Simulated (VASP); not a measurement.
# InAg3 (Pm-3m) in VASP: a series of runs

One crystal, InAg3, is run at these levels: r2SCAN; tasks: single point, relaxation of cell and atoms.

Everything below comes from runs of VASP 6.6.1. Logs are shortened: lines on timing, memory, paths and dates and some standing lists are left out, and cuts for length are marked.

## (1) The structure

It takes space group Pm-3m (No. 221, cubic). The conventional cell has a = 4.189 Å, b = 4.189 Å, c = 4.189 Å, α = 90.00°, β = 90.00°, γ = 90.00°. In (site symmetry m-3m) has 12 Ag at 2.96 Å as nearest neighbours. Ag (site symmetry 4/mmm) has 4 In at 2.96 Å and 8 Ag at 2.96 Å as nearest neighbours.

The cell comes from a database or a generator and needn't be the stable form of this composition.

## (2) Single point, r2SCAN

File POSCAR:

```
InAg3
1.0
    4.1888959764      0.0000000000      0.0000000000
    0.0000000000      4.1888959764      0.0000000000
    0.0000000000      0.0000000000      4.1888959764
In Ag
1 3
Direct
    0.0000000000      0.0000000000      0.0000000000
    0.0000000000      0.5000000000      0.5000000000
    0.5000000000      0.5000000000      0.0000000000
    0.5000000000      0.0000000000      0.5000000000
```

File INCAR.step1:

```
PREC = Accurate
ENCUT = 520
ISMEAR = -1
SIGMA = 0.05
LREAL = F
LASPH = T
NELM = 60
NBANDS = 31
GGA = PE
ALGO = Normal
EDIFF = 1E-4
LWAVE = T
LCHARG = F
```

File INCAR.step2:

```
PREC = Accurate
ENCUT = 520
EDIFF = 1E-7
ISMEAR = -1
SIGMA = 0.05
LREAL = F
LASPH = T
NELM = 60
ALGO = Normal
ISIF = 2
LWAVE = F
LCHARG = T
METAGGA = R2SCAN
LMIXTAU = T
LELF = T
LVHAR = T
NBANDS = 31
ISTART = 1
```

File KPOINTS:

```
regular mesh
0
Gamma
  9 9 9
```

Potentials or basis: VASP PAW PBE potentials, release 64 (In_d, Ag).

The run is started by

```bash
$ cat potpaw_PBE.64/In_d/POTCAR potpaw_PBE.64/Ag/POTCAR > POTCAR
$ cp INCAR.step1 INCAR
$ mpirun -np 1 vasp_std > vasp.out
$ cp INCAR.step2 INCAR
$ mpirun -np 1 vasp_std > vasp.out
```

OUTCAR:

```text
PREC = Accurate
   ENCUT = 520
   EDIFF = 1E-7
   ISMEAR = -1
   LREAL = F
   LASPH = T
   NELM = 60
   ISIF = 2
   METAGGA = R2SCAN
   ISTART = 1

 ion  position               nearest neighbor table
   1  0.000  0.000  0.000-   2 2.96   3 2.96   4 2.96   2 2.96   4 2.96   2 2.96   3 2.96   2 2.96
                             3 2.96   4 2.96   4 2.96   3 2.96
   2  0.000  0.500  0.500-   1 2.96   3 2.96   4 2.96   1 2.96   3 2.96   1 2.96   4 2.96   1 2.96
                             3 2.96   4 2.96   3 2.96   4 2.96
   3  0.500  0.500  0.000-   1 2.96   2 2.96   4 2.96   2 2.96   4 2.96   1 2.96   4 2.96   4 2.96
                             1 2.96   2 2.96   2 2.96   1 2.96
   4  0.500  0.000  0.500-   1 2.96   2 2.96   3 2.96   1 2.96   3 2.96   2 2.96   3 2.96   3 2.96
                             1 2.96   2 2.96   1 2.96   2 2.96

  LATTYP: Found a simple cubic cell.
 ALAT       =     4.1888959764

  Lattice vectors:

 A1 = (   4.1888959764,   0.0000000000,   0.0000000000)
 A2 = (   0.0000000000,   4.1888959764,   0.0000000000)
 A3 = (   0.0000000000,   0.0000000000,   4.1888959764)

Analysis of symmetry for initial positions (statically):
=====================================================================
 Subroutine PRICEL returns:
 Original cell was already a primitive cell.

 Routine SETGRP: Setting up the symmetry group for a
 simple cubic supercell.

 Subroutine GETGRP returns: Found 48 space group operations
 (whereof 48 operations were pure point group operations)
 out of a pool of 48 trial point group operations.

The static configuration has the point symmetry O_h .

Analysis of symmetry for dynamics (positions and initial velocities):
=====================================================================
 Subroutine PRICEL returns:
 Original cell was already a primitive cell.

 Routine SETGRP: Setting up the symmetry group for a
 simple cubic supercell.

 Subroutine GETGRP returns: Found 48 space group operations
 (whereof 48 operations were pure point group operations)
 out of a pool of 48 trial point group operations.

The dynamic configuration has the point symmetry O_h .

 Subroutine INISYM returns: Found 48 space group operations
 (whereof 48 operations are pure point group operations),
 and found     1 'primitive' translations

----------------------------------------------------------------------------------------

                                     Primitive cell

  volume of cell :      73.5019

  direct lattice vectors                    reciprocal lattice vectors
     4.188895976  0.000000000  0.000000000     0.238726387  0.000000000  0.000000000
     0.000000000  4.188895976  0.000000000     0.000000000  0.238726387  0.000000000
     0.000000000  0.000000000  4.188895976     0.000000000  0.000000000  0.238726387

  length of vectors
     4.188895976  4.188895976  4.188895976     0.238726387  0.238726387  0.238726387

  position of ions in fractional coordinates (direct lattice)
     0.000000000  0.000000000  0.000000000
     0.000000000  0.500000000  0.500000000
     0.500000000  0.500000000  0.000000000
     0.500000000  0.000000000  0.500000000

  ion indices of the primitive-cell ions
   primitive index   ion index
                 1           1
                 2           2
                 3           3
                 4           4

----------------------------------------------------------------------------------------

 KPOINTS: regular mesh

Automatic generation of k-mesh.
 Grid dimensions read from file:
 generate k-points for:    9    9    9

 Generating k-lattice:

  Cartesian coordinates                     Fractional coordinates (reciprocal lattice)
     0.026525154  0.000000000  0.000000000     0.111111111  0.000000000  0.000000000
     0.000000000  0.026525154  0.000000000     0.000000000  0.111111111  0.000000000
     0.000000000  0.000000000  0.026525154     0.000000000  0.000000000  0.111111111

  Length of vectors
     0.026525154  0.026525154  0.026525154

  Shift w.r.t. Gamma in fractional coordinates (k-lattice)
     0.000000000  0.000000000  0.000000000

 Subroutine IBZKPT returns following result:
 ===========================================

 Found     35 irreducible k-points:

 Following reciprocal coordinates:
            Coordinates               Weight
  0.000000  0.000000  0.000000      1.000000
  0.111111  0.000000  0.000000      6.000000
  0.222222  0.000000  0.000000      6.000000
  0.333333  0.000000  0.000000      6.000000
  0.444444  0.000000  0.000000      6.000000
  0.111111  0.111111  0.000000     12.000000
[... 16 lines left out ...]
  0.333333  0.333333  0.111111     24.000000
  0.444444  0.333333  0.111111     48.000000
 [... further k-points ...]
   k-points           NKPTS =     35   k-points in BZ     NKDIM =     35   number of bands    NBANDS=     31
   number of dos      NEDOS =    301   number of ions     NIONS =      4
   total plane-waves  NPLWV =  32768
   dimension x,y,z NGX =    32 NGY =   32 NGZ =   32
   dimension x,y,z NGXF=    64 NGYF=   64 NGZF=   64
   ions per type =               1   3
   NGX,Y,Z   is equivalent  to a cutoff of  12.70, 12.70, 12.70 a.u.
   NGXF,Y,Z  is equivalent  to a cutoff of  25.40, 25.40, 25.40 a.u.
 SYSTEM =  unknown system
   PREC   = accura    normal or accurate (medium, high low for compatibility)
   ISTART =      1    job   : 0-new  1-cont  2-samecut
   ICHARG =      0    charge: 1-file 2-atom 10-const
   ISPIN  =      1    spin polarized calculation?
   LNONCOLLINEAR =      F non collinear calculations
   LSORBIT =      F    spin-orbit coupling
   LASPH  =      T    aspherical Exc in radial PAW
   ENCUT  =  520.0 eV  38.22 Ry    6.18 a.u.   7.79  7.79  7.79*2*pi/ulx,y,z
   NELM   =     60;   NELMIN=  2; NELMDL=  0     # of ELM steps
   EDIFF  = 0.1E-06   stopping-criterion for ELM
   LREAL  =      F    real-space projection
   EDIFFG = 0.1E-05   stopping-criterion for IOM
   NSW    =      0    number of steps for IOM
   IBRION =     -1    ionic relax: 0-MD 1-quasi-New 2-CG
   NFREE  =      0    steps in history (QN), initial steepest desc. (CG)
   ISIF   =      2    stress and relaxation
   ISYM   =      2    0-nonsym 1-usesym 2-fastsym
   POTIM  = 0.5000    time-step for ionic-motion
   TEBEG  =    0.0;   TEEND  =   0.0 temperature during run
   PSTRESS=    0.0 pullay stress
   NELECT =      46.0000    total number of electrons
   NUPDOWN=      -1.0000    fix difference up-down
   EMIN   =  10.00;   EMAX   =-10.00  energy-range for DOS
   EFERMI =   0.00;   METHOD = LEGACY
   ISMEAR =    -1;   SIGMA  =   0.05  broadening in eV -4-tet -1-fermi 0-gaus
   EFERMI_NEDOS =   21; number of points for ismear=-14 and -15
   IALGO  =     38    algorithm
   IMIX   =      4    mixing-type and parameters
     AMIX     =   0.40;   BMIX     =  1.00
     AMIX_MAG =   1.60;   BMIX_MAG =  1.00
  volume/ion in A,a.u.               =      18.38       124.00
  Fermi-wavevector in a.u.,A,eV,Ry     =   1.400322  2.646225 26.679682  1.960901
  Thomas-Fermi vector in A             =   2.523294
   LORBIT       =      0    0 simple, 1 ext, 2 COOP (PROOUT), +10 PAW based schemes
   METAGGA = R2SCAN    functional components
   LHFCALC =     F    Hartree Fock is set to
   AEXX    =    0.0000 exact exchange contribution
   IVDW    =     0    specifies the selected vdW correction
   LEPSILON=     F    determine dielectric tensor
   LRPA    =     F    only Hartree local field effects (RPA)
 non-spin polarized calculation
  energy-cutoff  :      520.00
  volume of cell :       73.50
 maximum number of plane-waves:      2003
 NGX is ok and might be reduce to    32
   NGX = 15   NGY = 15   NGZ = 15

 number of electron      46.0000041 magnetization

 Free energy of the ion-electron system (eV)
  ---------------------------------------------------
  ext. energy  EPLUGINS =         0.00000000
  ---------------------------------------------------
  free energy    TOTEN  =       -86.78792932 eV

  energy without entropy =      -86.76943946  energy(sigma->0) =      -86.77868439

 E-fermi :   8.9609     XC(G=0): -12.7109

 val. band max:        8.9492128307   @ k =   0.2222   0.1111   0.1111
 cond. band min:       8.9808647754   @ k =   0.1111   0.0000   0.0000
 fundamental gap:      0.0316519447
 Fermi energy:         8.9609478395

 k-point     1 :       0.0000    0.0000    0.0000
  band No.  band energies     occupation
      1      -6.4957      2.00000
      2      -6.4957      2.00000
      3      -6.4657      2.00000
      4      -6.4657      2.00000
      5      -6.4657      2.00000
      6      -0.6393      2.00000
[... 23 lines left out ...]
     30      17.3557      0.00000
     31      18.5834      0.00000

 k-point     2 :       0.1111    0.0000    0.0000
  band No.  band energies     occupation
      1      -6.4931      2.00000
      2      -6.4869      2.00000
      3      -6.4650      2.00000
      4      -6.4638      2.00000
      5      -6.4638      2.00000
      6      -0.5206      2.00000
[... 23 lines left out ...]
     30      17.1460      0.00000
     31      18.0515      0.00000

 k-point     3 :       0.2222    0.0000    0.0000
  band No.  band energies     occupation
      1      -6.4865      2.00000
      2      -6.4645      2.00000
      3      -6.4631      2.00000
      4      -6.4588      2.00000
      5      -6.4588      2.00000
      6      -0.1722      2.00000
[... 23 lines left out ...]
     30      16.7730      0.00000
     31      16.9941      0.00000

 k-point     4 :       0.3333    0.0000    0.0000
  band No.  band energies     occupation
      1      -6.4790      2.00000
      2      -6.4609      2.00000
      3      -6.4530      2.00000
      4      -6.4530      2.00000
      5      -6.4390      2.00000
      6       0.3726      2.00000
[... 23 lines left out ...]
     30      15.9610      0.00000
     31      18.8897      0.00000

 k-point     5 :       0.4444    0.0000    0.0000
  band No.  band energies     occupation
      1      -6.4741      2.00000
      2      -6.4595      2.00000
      3      -6.4493      2.00000
      4      -6.4493      2.00000
      5      -6.4223      2.00000
      6       0.9814      2.00000
[... 23 lines left out ...]
     30      15.3072      0.00000
     31      20.8356      0.00000
[... 542 lines left out ...]
     30      17.9113      0.00000
     31      19.0129      0.00000

 k-point    22 :       0.4444    0.2222    0.1111
  band No.  band energies     occupation
      1      -6.4672      2.00000
      2      -6.4570      2.00000
      3      -6.4544      2.00000
      4      -6.4503      2.00000
      5      -6.4066      2.00000
      6       1.2627      2.00000
[... 23 lines left out ...]
     30      17.6667      0.00000
     31      18.3480      0.00000

 k-point    23 :       0.3333    0.3333    0.1111
  band No.  band energies     occupation
      1      -6.4759      2.00000
      2      -6.4566      2.00000
      3      -6.4551      2.00000
      4      -6.4438      2.00000
      5      -6.4050      2.00000
      6       1.1656      2.00000
[... 23 lines left out ...]
     30      18.4293      0.00000
     31      18.4505      0.00000

 k-point    24 :       0.4444    0.3333    0.1111
  band No.  band energies     occupation
      1      -6.4809      2.00000
      2      -6.4554      2.00000
      3      -6.4539      2.00000
      4      -6.4418      2.00000
      5      -6.3924      2.00000
      6       1.4312      2.00000
[... 23 lines left out ...]
     30      17.6814      0.00000
     31      19.1079      0.00000

 [... further k-points ...]
[... 5 lines left out ...]
  --------------------------------------------------------------------------------------
  -------------------------------------------------------------------------------------
  Total        0.0373053      0.0373053      0.0373053     -0.0000000      0.0000000      0.0000000
  in kB        0.8131710      0.8131710      0.8131710     -0.0000000      0.0000000      0.0000000
  external PRESSURE =       0.8131710 kB  Pullay stress =       0.0000000 kB

 VOLUME and BASIS-vectors are now :
 -----------------------------------------------------------------------------
  energy-cutoff  :      520.00
  volume of cell :       73.50
      direct lattice vectors                 reciprocal lattice vectors
     4.188895976  0.000000000  0.000000000     0.238726387  0.000000000  0.000000000
     0.000000000  4.188895976  0.000000000     0.000000000  0.238726387  0.000000000
     0.000000000  0.000000000  4.188895976     0.000000000  0.000000000  0.238726387

 POSITION                                       TOTAL-FORCE (eV/Angst)
 -----------------------------------------------------------------------------------
      0.00000      0.00000      0.00000         0.000000      0.000000      0.000000
      0.00000      2.09445      2.09445         0.000000      0.000000      0.000000
      2.09445      2.09445      0.00000         0.000000      0.000000      0.000000
      2.09445      0.00000      2.09445         0.000000      0.000000      0.000000
 -----------------------------------------------------------------------------------
    total drift:                                0.000000     -0.000000     -0.000000

  FREE ENERGIE OF THE ION-ELECTRON SYSTEM (eV)
  ---------------------------------------------------
  free  energy   TOTEN  =       -86.7879293239 eV

  energy  without entropy=      -86.7694394551  energy(sigma->0) =      -86.77868439
```

It took 86 s on 1 thread of Intel Xeon 6975P-C (Granite Rapids), shared host; peak memory 0.23 GiB.

What came out:

| Quantity | Value |
| --- | --- |
| Free energy | -86.7879 eV |
| Pressure | 0.1 GPa |
| Band gap on the k mesh | none (metal or under the smearing width) |

Caveat: the PAW data sets were made with another functional, which shifts forces and pressure a little.

## (3) Relaxation of cell and atoms, r2SCAN

File POSCAR:

```
InAg3
1.0
    4.1870447000      0.0000000000      0.0000000000
    0.0000000000      4.1870447000      0.0000000000
    0.0000000000      0.0000000000      4.1870447000
In Ag
1 3
Direct
    0.0000000000      0.0000000000      0.0000000000
    0.0000000000      0.5000000000      0.5000000000
    0.5000000000      0.5000000000      0.0000000000
    0.5000000000      0.0000000000      0.5000000000
```

File INCAR.step1:

```
SYSTEM = InAg3
PREC     = Accurate       ! precision mode
ENCUT    = 600            ! plane-wave cutoff, eV
ISMEAR   = -1             ! smearing method
SIGMA    = 0.05           ! smearing width, eV
LREAL    = .FALSE.        ! projectors in reciprocal space
LASPH    = .TRUE.         ! aspherical terms in the spheres
NELM     = 100            ! most SCF steps
GGA      = PE             ! functional
ALGO     = Normal         ! electronic algorithm
EDIFF    = 1E-4           ! SCF threshold, eV
LWAVE    = .TRUE.         ! write WAVECAR
LCHARG   = .FALSE.        ! write CHGCAR
```

File INCAR.step2:

```
SYSTEM = InAg3
PREC     = Accurate       ! precision mode
ENCUT    = 600            ! plane-wave cutoff, eV
EDIFF    = 1E-7           ! SCF threshold, eV
ISMEAR   = -1             ! smearing method
SIGMA    = 0.05           ! smearing width, eV
LREAL    = .FALSE.        ! projectors in reciprocal space
LASPH    = .TRUE.         ! aspherical terms in the spheres
NELM     = 100            ! most SCF steps
ALGO     = Normal         ! electronic algorithm
ISIF     = 3              ! what is computed and relaxed
LWAVE    = .FALSE.        ! write WAVECAR
LCHARG   = .FALSE.        ! write CHGCAR
METAGGA  = R2SCAN         ! meta-GGA
LMIXTAU  = .TRUE.       
IBRION   = 2              ! ionic algorithm
NSW      = 80             ! ionic steps
EDIFFG   = -0.01          ! ionic threshold
ISTART   = 1
```

File KPOINTS:

```
Automatic mesh
0
G
  9 9 9
  0 0 0
```

Potentials or basis: VASP PAW PBE potentials, release 64 (In_d, Ag).

The run is started by

```bash
$ cat potpaw_PBE.64/In_d/POTCAR potpaw_PBE.64/Ag/POTCAR > POTCAR
$ cp INCAR.step1 INCAR
$ mpirun -np 1 vasp_std > vasp.out
$ cp INCAR.step2 INCAR
$ mpirun -np 1 vasp_std > vasp.out
```

Wall time 4.7 min (1 thread of Intel Xeon 6975P-C (Granite Rapids), shared host); peak memory 0.28 GiB.

It converged, with:

```
Free energy                            : -86.7869 eV
Relaxed volume                         : 18.39 Å³/atom
Relaxed cell                           : a = 4.190 Å, b = 4.190 Å, c = 4.190 Å, α = 90.00°, β = 90.00°, γ = 90.00°
Space group after relaxing (to 0.05 Å) : Pm-3m (No. 221)
Energy gained by relaxing              : 0.0 meV/atom
Ionic steps                            : 3
Pressure after relaxing                : 0.0 GPa
Band gap on the k mesh                 : none (metal or under the smearing width)
```

The path:
```csv
step,energy change (eV),largest force (eV/Å),pressure (GPa),volume (Å³)
1,0.0000,0.0000,0.23,73.40
2,-0.0001,0.0000,-0.13,73.69
3,-0.0001,0.0000,0.01,73.58
```

Final structure:
```yaml
crystal:
  lattice:
    - [4.19037, 0.00000, 0.00000]
    - [0.00000, 4.19037, 0.00000]
    - [0.00000, 0.00000, 4.19037]
  atoms:
    - { symbol: In, position: [0.00000, 0.00000, 0.00000] }
    - { symbol: Ag, position: [0.00000, 0.50000, 0.50000] }
    - { symbol: Ag, position: [0.50000, 0.50000, 0.00000] }
    - { symbol: Ag, position: [0.50000, 0.00000, 0.50000] }
```

Levels at points of the mesh, in eV from the Fermi level:
```csv
k point,band 21,band 22,band 23,band 24,band 25,band 26
"(0.00, 0.00, 0.00)",-3.65,-0.27,-0.27,-0.27,3.02,4.73
```

Caveat: the PAW data sets were made with another functional, which shifts forces and pressure a little.
